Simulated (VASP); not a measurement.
# Rb2MnF6 (Fm-3m) in VASP: single point with r2SCAN

Aim: the single point of Rb2MnF6 with r2SCAN.

Everything below comes from runs of VASP 6.6.1. Logs are shortened: lines on timing, memory, paths and dates and some standing lists are left out, and cuts for length are marked.

### 1 The cell of the first run

Symmetry: Fm-3m, No. 225, cubic system. Conventional cell: a = 8.430 Å, b = 8.430 Å, c = 8.430 Å, α = 90.00°, β = 90.00°, γ = 90.00°. Within 4.0 Å of Rb (site symmetry -43m) lie 12 F at 3.00 Å and 4 Mn at 3.65 Å. Within 2.3 Å of Mn (site symmetry m-3m) lie 6 F at 1.73 Å. Within 2.3 Å of F (site symmetry 4mm) lie 1 Mn at 1.73 Å.

### 2 Single point, r2SCAN, collinear spin, ferromagnetic start

POSCAR

```
Rb2MnF6
1.0
    0.0000000000      4.2150002200      4.2150002200
    4.2150002200      0.0000000000      4.2150002200
    4.2150002200      4.2150002200      0.0000000000
Rb Mn F
2 1 6
Direct
    0.2500000000      0.2500000000      0.2500000000
    0.7500000000      0.7500000000      0.7500000000
    0.0000000000      0.0000000000      0.0000000000
    0.7950000000      0.2050000000      0.2050000000
    0.2050000000      0.7950000000      0.2050000000
    0.2050000000      0.7950000000      0.7950000000
    0.7950000000      0.2050000000      0.7950000000
    0.2050000000      0.2050000000      0.7950000000
    0.7950000000      0.7950000000      0.2050000000
```

INCAR.step1

```
  ALGO = Normal
  EDIFF = 1E-4
  ENCUT = 520
  GGA = PE
  ISMEAR = 0
  ISPIN = 2
  LASPH = True
  LCHARG = False
  LMAXMIX = 4
  LREAL = False
  LWAVE = True
  MAGMOM = 0 0 0.85 -0.02 0.09 -0.02 0.09 -0.02 -0.02
  NBANDS = 50
  NELM = 150
  PREC = Accurate
  SIGMA = 0.05
```

INCAR.step2

```
  ALGO = Normal
  EDIFF = 1E-6
  ENCUT = 520
  ISIF = 2
  ISMEAR = 0
  ISPIN = 2
  ISTART = 1
  LASPH = True
  LCHARG = False
  LMAXMIX = 4
  LMIXTAU = True
  LORBIT = 11
  LREAL = False
  LWAVE = False
  MAGMOM = 0 0 0.85 -0.02 0.09 -0.02 0.09 -0.02 -0.02
  METAGGA = R2SCAN
  NBANDS = 50
  NELM = 150
  PREC = Accurate
  SIGMA = 0.05
```

KPOINTS

```
k-points
0
Gamma
  4 4 4
```

Potentials or basis: VASP PAW PBE potentials, release 64 (Rb_sv, Mn_pv, F).

Run with:

```sh
$ cat potpaw_PBE.64/Rb_sv/POTCAR potpaw_PBE.64/Mn_pv/POTCAR potpaw_PBE.64/F/POTCAR > POTCAR
$ cp INCAR.step1 INCAR
$ mpirun -np 1 vasp_std > vasp.out
$ cp INCAR.step2 INCAR
$ mpirun -np 1 vasp_std > vasp.out
```

OUTCAR:

```text
EDIFF = 1E-6
   ENCUT = 520
   ISIF = 2
   ISMEAR = 0
   ISPIN = 2
   ISTART = 1
   LASPH = True
   LORBIT = 11
   LREAL = False
   METAGGA = R2SCAN
   NELM = 150
   PREC = Accurate

 ion  position               nearest neighbor table
   1  0.250  0.250  0.250-   4 3.00   7 3.00   5 3.00   6 3.00   6 3.00   7 3.00   4 3.00   5 3.00
                             8 3.00   9 3.00   9 3.00   8 3.00   3 3.65   3 3.65   3 3.65   3 3.65
   2  0.750  0.750  0.750-   6 3.00   7 3.00   4 3.00   5 3.00   4 3.00   7 3.00   5 3.00   6 3.00
                             8 3.00   9 3.00   9 3.00   8 3.00   3 3.65   3 3.65   3 3.65   3 3.65
   3  0.000  0.000  0.000-   4 1.73   5 1.73   6 1.73   7 1.73   8 1.73   9 1.73   2 3.65   2 3.65
                             1 3.65   2 3.65   2 3.65   1 3.65   1 3.65   1 3.65
   4  0.795  0.205  0.205-   3 1.73   2 3.00   1 3.00   2 3.00   1 3.00
   5  0.205  0.795  0.205-   3 1.73   2 3.00   1 3.00   2 3.00   1 3.00
   6  0.205  0.795  0.795-   3 1.73   2 3.00   2 3.00   1 3.00   1 3.00
   7  0.795  0.205  0.795-   3 1.73   2 3.00   2 3.00   1 3.00   1 3.00
   8  0.205  0.205  0.795-   3 1.73   2 3.00   1 3.00   2 3.00   1 3.00
   9  0.795  0.795  0.205-   3 1.73   2 3.00   2 3.00   1 3.00   1 3.00

  LATTYP: Found a face centered cubic cell.
 ALAT       =     8.4300004400

  Lattice vectors:

 A1 = (   0.0000000000,   4.2150002200,   4.2150002200)
 A2 = (   4.2150002200,   0.0000000000,   4.2150002200)
 A3 = (   4.2150002200,   4.2150002200,   0.0000000000)

Analysis of symmetry for initial positions (statically):
=====================================================================
 Subroutine PRICEL returns:
 Original cell was already a primitive cell.

 Routine SETGRP: Setting up the symmetry group for a
 face centered cubic supercell.

 Subroutine GETGRP returns: Found 48 space group operations
 (whereof 48 operations were pure point group operations)
 out of a pool of 48 trial point group operations.

The static configuration has the point symmetry O_h .

Analysis of symmetry for dynamics (positions and initial velocities):
=====================================================================
 Subroutine PRICEL returns:
 Original cell was already a primitive cell.

 Routine SETGRP: Setting up the symmetry group for a
 face centered cubic supercell.

 Subroutine GETGRP returns: Found 48 space group operations
 (whereof 48 operations were pure point group operations)
 out of a pool of 48 trial point group operations.

The dynamic configuration has the point symmetry O_h .

Analysis of structural, dynamic, and magnetic symmetry:
=====================================================================
 Subroutine PRICEL returns:
 Original cell was already a primitive cell.

 Routine SETGRP: Setting up the symmetry group for a
 face centered cubic supercell.

 Subroutine GETGRP returns: Found 16 space group operations
 (whereof 16 operations were pure point group operations)
 out of a pool of 48 trial point group operations.

The overall configuration has the point symmetry D_4h.

 Subroutine INISYM returns: Found 16 space group operations
 (whereof 16 operations are pure point group operations),
 and found     1 'primitive' translations

----------------------------------------------------------------------------------------

                                     Primitive cell

  volume of cell :     149.7693

  direct lattice vectors                    reciprocal lattice vectors
     0.000000000  4.215000220  4.215000220    -0.118623956  0.118623956  0.118623956
     4.215000220  0.000000000  4.215000220     0.118623956 -0.118623956  0.118623956
     4.215000220  4.215000220  0.000000000     0.118623956  0.118623956 -0.118623956

  length of vectors
     5.960910477  5.960910477  5.960910477     0.205462719  0.205462719  0.205462719

  position of ions in fractional coordinates (direct lattice)
     0.250000000  0.250000000  0.250000000
     0.750000000  0.750000000  0.750000000
     0.000000000  0.000000000  0.000000000
     0.795000000  0.205000000  0.205000000
     0.205000000  0.795000000  0.205000000
     0.205000000  0.795000000  0.795000000
     0.795000000  0.205000000  0.795000000
     0.205000000  0.205000000  0.795000000
     0.795000000  0.795000000  0.205000000

  ion indices of the primitive-cell ions
   primitive index   ion index
                 1           1
                 2           2
                 3           3
                 4           4
                 5           5
                 6           6
                 7           7
                 8           8
                 9           9

----------------------------------------------------------------------------------------

 KPOINTS: k-points

Automatic generation of k-mesh.
 Grid dimensions read from file:
 generate k-points for:    4    4    4

 Generating k-lattice:

  Cartesian coordinates                     Fractional coordinates (reciprocal lattice)
    -0.029655989  0.029655989  0.029655989     0.250000000  0.000000000  0.000000000
     0.029655989 -0.029655989  0.029655989     0.000000000  0.250000000  0.000000000
     0.029655989  0.029655989 -0.029655989     0.000000000  0.000000000  0.250000000

  Length of vectors
     0.051365680  0.051365680  0.051365680

  Shift w.r.t. Gamma in fractional coordinates (k-lattice)
     0.000000000  0.000000000  0.000000000

 Subroutine IBZKPT returns following result:
 ===========================================

 Found     13 irreducible k-points:

 Following reciprocal coordinates:
            Coordinates               Weight
  0.000000  0.000000  0.000000      1.000000
  0.250000  0.000000  0.000000      8.000000
  0.500000  0.000000  0.000000      4.000000
  0.250000  0.250000  0.000000      4.000000
  0.250000  0.000000  0.250000      2.000000
  0.500000  0.250000  0.000000     16.000000
  0.250000  0.000000  0.500000      8.000000
 -0.250000  0.250000  0.000000      8.000000
  0.250000  0.000000 -0.250000      4.000000
  0.500000  0.500000  0.000000      2.000000
  0.500000  0.000000  0.500000      1.000000
 -0.250000  0.500000  0.250000      2.000000
  0.250000 -0.250000  0.500000      4.000000
   k-points           NKPTS =     13   k-points in BZ     NKDIM =     13   number of bands    NBANDS=     50
   number of dos      NEDOS =    301   number of ions     NIONS =      9
   total plane-waves  NPLWV = 110592
   dimension x,y,z NGX =    48 NGY =   48 NGZ =   48
   dimension x,y,z NGXF=    96 NGYF=   96 NGZF=   96
   ions per type =               2   1   6
   NGX,Y,Z   is equivalent  to a cutoff of  13.39, 13.39, 13.39 a.u.
   NGXF,Y,Z  is equivalent  to a cutoff of  26.77, 26.77, 26.77 a.u.
 SYSTEM =  unknown system
   PREC   = accura    normal or accurate (medium, high low for compatibility)
   ISTART =      1    job   : 0-new  1-cont  2-samecut
   ICHARG =      0    charge: 1-file 2-atom 10-const
   ISPIN  =      2    spin polarized calculation?
   LNONCOLLINEAR =      F non collinear calculations
   LSORBIT =      F    spin-orbit coupling
   LASPH  =      T    aspherical Exc in radial PAW
   ENCUT  =  520.0 eV  38.22 Ry    6.18 a.u.  11.08 11.08 11.08*2*pi/ulx,y,z
   NELM   =    150;   NELMIN=  2; NELMDL=  0     # of ELM steps
   EDIFF  = 0.1E-05   stopping-criterion for ELM
   LREAL  =      F    real-space projection
   EDIFFG = 0.1E-04   stopping-criterion for IOM
   NSW    =      0    number of steps for IOM
   IBRION =     -1    ionic relax: 0-MD 1-quasi-New 2-CG
   NFREE  =      0    steps in history (QN), initial steepest desc. (CG)
   ISIF   =      2    stress and relaxation
   ISYM   =      2    0-nonsym 1-usesym 2-fastsym
   POTIM  = 0.5000    time-step for ionic-motion
   TEBEG  =    0.0;   TEEND  =   0.0 temperature during run
   PSTRESS=    0.0 pullay stress
   NELECT =      73.0000    total number of electrons
   NUPDOWN=      -1.0000    fix difference up-down
   EMIN   =  10.00;   EMAX   =-10.00  energy-range for DOS
   EFERMI =   0.00;   METHOD = LEGACY
   ISMEAR =     0;   SIGMA  =   0.05  broadening in eV -4-tet -1-fermi 0-gaus
   EFERMI_NEDOS =   21; number of points for ismear=-14 and -15
   IALGO  =     38    algorithm
   IMIX   =      4    mixing-type and parameters
     AMIX     =   0.40;   BMIX     =  1.00
     AMIX_MAG =   1.60;   BMIX_MAG =  1.00
  volume/ion in A,a.u.               =      16.64       112.30
  Fermi-wavevector in a.u.,A,eV,Ry     =   1.288373  2.434671 22.584368  1.659904
  Thomas-Fermi vector in A             =   2.420330
   LORBIT       =     11    0 simple, 1 ext, 2 COOP (PROOUT), +10 PAW based schemes
   METAGGA = R2SCAN    functional components
   LHFCALC =     F    Hartree Fock is set to
   AEXX    =    0.0000 exact exchange contribution
   IVDW    =     0    specifies the selected vdW correction
   LEPSILON=     F    determine dielectric tensor
   LRPA    =     F    only Hartree local field effects (RPA)
 spin polarized calculation
 Gauss-broadening in eV      SIGMA  =   0.05
  energy-cutoff  :      520.00
  volume of cell :      149.77
 maximum number of plane-waves:      4056
 NGX is ok and might be reduce to    48
   NGX = 23   NGY = 23   NGZ = 23

 number of electron      72.9999981 magnetization       2.9999997

 Free energy of the ion-electron system (eV)
  ---------------------------------------------------
  ext. energy  EPLUGINS =         0.00000000
  ---------------------------------------------------
  free energy    TOTEN  =       -87.42293043 eV

  energy without entropy =      -87.42293043  energy(sigma->0) =      -87.42293043

 E-fermi :  -1.6848     XC(G=0):  -9.1485

 val. band max:       -1.9954235845   @ k =   0.5000   0.0000   0.5000
 cond. band min:       1.8799125693   @ k =   0.5000   0.0000   0.5000
 fundamental gap:      3.8753361539
 Fermi energy:        -1.6848312999

 spin component 1

 k-point     1 :       0.0000    0.0000    0.0000
  band No.  band energies     occupation
      1     -53.5152      1.00000
      2     -53.5151      1.00000
      3     -53.5150      1.00000
      4     -26.2747      1.00000
      5     -26.0881      1.00000
      6     -25.2059      1.00000
[... 652 lines left out ...]
     47      10.0728      0.00000
     48      10.2424      0.00000
 Fermi energy:        -1.6848312999

 spin component 2

 k-point     1 :       0.0000    0.0000    0.0000
  band No.  band energies     occupation
      1     -49.7018      1.00000
      2     -49.7016      1.00000
      3     -49.7016      1.00000
      4     -26.2603      1.00000
      5     -26.0856      1.00000
      6     -25.1221      1.00000
[... 652 lines left out ...]
     47      10.1448      0.00000
     48      10.2674      0.00000
 [bands above 48 left out]

------------------------ aborting loop because EDIFF is reached ----------------------------------------

  FORCE on cell =-STRESS in cart. coord.  units (eV):
  Direction    XX          YY          ZZ          XY          YZ          ZX
  --------------------------------------------------------------------------------------
  -------------------------------------------------------------------------------------
  Total        9.3293552      9.3290844      9.3293552     -0.0000000     -0.0000000     -0.0000000
  in kB       99.8020382     99.7991413     99.8020382     -0.0000000     -0.0000000     -0.0000000
  external PRESSURE =      99.8010726 kB  Pullay stress =       0.0000000 kB

 VOLUME and BASIS-vectors are now :
 -----------------------------------------------------------------------------
  energy-cutoff  :      520.00
  volume of cell :      149.77
      direct lattice vectors                 reciprocal lattice vectors
     0.000000000  4.215000220  4.215000220    -0.118623956  0.118623956  0.118623956
     4.215000220  0.000000000  4.215000220     0.118623956 -0.118623956  0.118623956
     4.215000220  4.215000220  0.000000000     0.118623956  0.118623956 -0.118623956

 POSITION                                       TOTAL-FORCE (eV/Angst)
 -----------------------------------------------------------------------------------
      2.10750      2.10750      2.10750         0.000000      0.000000     -0.000000
      6.32250      6.32250      6.32250         0.000000      0.000000      0.000000
      0.00000      0.00000      0.00000         0.000000      0.000000      0.000000
      1.72815      4.21500      4.21500         2.794019      0.000000      0.000000
      4.21500      1.72815      4.21500         0.000000      2.793948      0.000000
      6.70185      4.21500      4.21500        -2.794019      0.000000      0.000000
      4.21500      6.70185      4.21500         0.000000     -2.793948      0.000000
      4.21500      4.21500      1.72815         0.000000      0.000000      2.794019
      4.21500      4.21500      6.70185         0.000000      0.000000     -2.794019
 -----------------------------------------------------------------------------------
    total drift:                               -0.000000     -0.000000     -0.000000

  FREE ENERGIE OF THE ION-ELECTRON SYSTEM (eV)
  ---------------------------------------------------
  free  energy   TOTEN  =       -87.4229304254 eV

  energy  without entropy=      -87.4229304254  energy(sigma->0) =      -87.42293043

 total charge

# of ion       s       p       d       tot
------------------------------------------
    1        1.937   5.417   0.015   7.369
    2        1.937   5.417   0.015   7.369
    3        0.460   6.653   5.017  12.130
    4        1.747   4.403   0.000   6.151
    5        1.747   4.403   0.000   6.151
    6        1.747   4.403   0.000   6.151
    7        1.747   4.403   0.000   6.151
    8        1.747   4.403   0.000   6.151
    9        1.747   4.403   0.000   6.151
--------------------------------------------------
tot         14.816  43.909   5.046  63.772

 magnetization (x)

# of ion       s       p       d       tot
------------------------------------------
    1        0.000   0.001   0.000   0.002
    2        0.000   0.001   0.000   0.002
    3        0.008   0.023   2.655   2.687
    4        0.001   0.037   0.000   0.037
    5        0.001   0.037   0.000   0.037
    6        0.001   0.037   0.000   0.037
    7        0.001   0.037   0.000   0.037
    8        0.001   0.037   0.000   0.037
    9        0.001   0.037   0.000   0.037
--------------------------------------------------
tot          0.012   0.246   2.656   2.914
```

Run time: 29 min. Hardware: 1 thread of Intel Xeon 8259CL, shared host; peak memory 0.53 GiB.

Results:

```yaml
Free_energy: -87.4229 eV
Pressure: 10.0 GPa
Largest_force: 2.794 eV/Å
Band_gap_on_the_k_mesh: 3.88 eV
Net_moment: 3.00 μB per cell
Site_moments: Rb +0.00; Mn +2.69; F +0.04 μB
Valence_electrons_inside_the_program's_atomic_spheres: Rb 7.37; Mn 12.13; F 6.15
```

Forces on the atoms (eV/Å):
```
Rb   0.000  0.000  0.000
Rb   0.000  0.000  0.000
Mn   0.000  0.000  0.000
F    2.794  0.000  0.000
F    0.000  2.794  0.000
F   -2.794  0.000  0.000
F    0.000 -2.794  0.000
F    0.000  0.000  2.794
F    0.000  0.000 -2.794
```

Levels at points of the mesh, in eV from the valence-band top:
Spin up:
| k point | band 35 | band 36 | band 37 | band 38 | band 39 | band 40 | band 41 | band 42 |
| --- | --- | --- | --- | --- | --- | --- | --- | --- |
| (0.00, 0.00, 0.00) | -1.51 | -0.03 | -0.03 | -0.03 | 4.58 | 4.58 | 7.28 | 9.36 |
| (0.50, 0.00, 0.00) | -1.57 | -0.11 | -0.03 | -0.03 | 4.49 | 4.49 | 9.04 | 9.65 |
| (0.50, 0.50, 0.00) | -1.52 | -0.19 | 0.00 | 0.00 | 4.25 | 4.59 | 9.30 | 9.76 |
| (0.50, 0.00, 0.50) | -1.52 | -0.19 | 0.00 | 0.00 | 4.25 | 4.59 | 9.30 | 9.76 |
Spin down:
```tsv
k point	band 33	band 34	band 35	band 36	band 37	band 38
(0.00, 0.00, 0.00)	-1.31	-1.31	-1.31	3.95	3.95	3.95
(0.50, 0.00, 0.00)	-1.40	-1.40	-1.38	3.94	3.98	3.98
(0.50, 0.50, 0.00)	-1.46	-1.46	-1.32	3.88	4.02	4.02
(0.50, 0.00, 0.50)	-1.46	-1.46	-1.32	3.88	4.02	4.02
```

Caveat: the cell stands under pressure; the PAW data sets were made with another functional, which shifts forces and pressure a little; a cell with one magnetic atom can't hold antiferromagnetic order, which such compounds often take. A k mesh can miss the band edges.
